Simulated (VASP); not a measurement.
# SrO: highest frequency against volume scale, fitted and tested on a withheld row

The database entry behind the starting cell differs from later determinations by our own check (about 0.5 % short), so it need not match the best structure at ambient conditions.

System: SrO, 27 Sr and 27 O in the cell, space group Fm-3m. From the study “Quasi-harmonic expansion of SrO”.

Method: PBEsol; plane waves and PAW (Sr_sv, O) (VASP 6.6.1). Settings shared by all rows: 3×3×3 supercell, PAW datasets (Sr_sv, O), PAW release PBE 64, 2×2×2 k-mesh, ENCUT 520 eV, ISMEAR 0, SIGMA 0.05 eV. Phonon-phonon terms beyond the change with volume are left out, and the supercell is small, so the curves are least sure at high temperature.

The table, with one value held back:

```tsv
volume scale	highest frequency (cm⁻¹)
0.98	479.03
1	?
1.02	458.67
1.04	449.03
1.06	439.61
1.08	430.76
```

**Question.** Choose a law, fit it, and give the withheld highest frequency (volume scale = 1).

**Law.** A mode with a constant Grüneisen parameter γ obeys ln ω = const − γ ln V, a straight line in u = ln(V/1.04). In symbols, ln ω = c0 + c1 u, with highest frequency in cm⁻¹.

**Fit.** Least squares on 5 rows: the means are -0.0044106 for u and 6.11174 for ln ω; the sums about the means are Sxx = 0.00559802 and Sxy = -0.00612403. So c1 = Sxy/Sxx = -1.094 and c0 = 6.11174 − c1 × (-0.0044106) = 6.10691.

```tsv
volume scale	u	ln ω	computed	fit	computed − fit
0.98	-0.059423	6.1718	479.03	479.105	-0.075
1.02	-0.019418	6.1283	458.67	458.588	0.082
1.04	0	6.1071	449.03	448.949	0.081
1.06	0.019048	6.0859	439.61	439.691	-0.081
1.08	0.03774	6.0656	430.76	430.791	-0.031
```

The slope gives γ = −c1 = 1.09: the frequency falls as the cell expands.

**Prediction.** At volume scale = 1, u = -0.039221, the fit gives ln ω = 6.1498, so the law predicts 468.632 cm⁻¹. The computed value is 468.60 cm⁻¹, 0.032 below the prediction (under 0.1 % of it). The row lies between fitted rows, so this is an interpolation.

Wall times in the study that this comes from, which may hold more runs than are used here (VASP, finite displacements, PBEsol, SrO, 54 atoms in the unit cell, k-mesh 2×2×2, cutoff 520 eV, supercell 3×3×3): 6 runs, 14 to 17 min each, on 12 MPI ranks of AMD EPYC 9R45 (Zen 5), shared host.

[Lines on the potential files, build, host, timing and source positions are cut from VASP's logs without a mark.]

[Logs are printed without paths, hosts, clocks, repeated set-up lines and the standing remarks that a program may print on its own settings, such as how far it seeks lower states.]

[Hosts, paths, dates, database ids (printed as entryN), source tags and the programs' standing remarks are cut or masked in the printed files.]

[In band tables of VASP the shares of atoms and orbitals are scaled to a sum of 1 inside the atoms' spheres.]
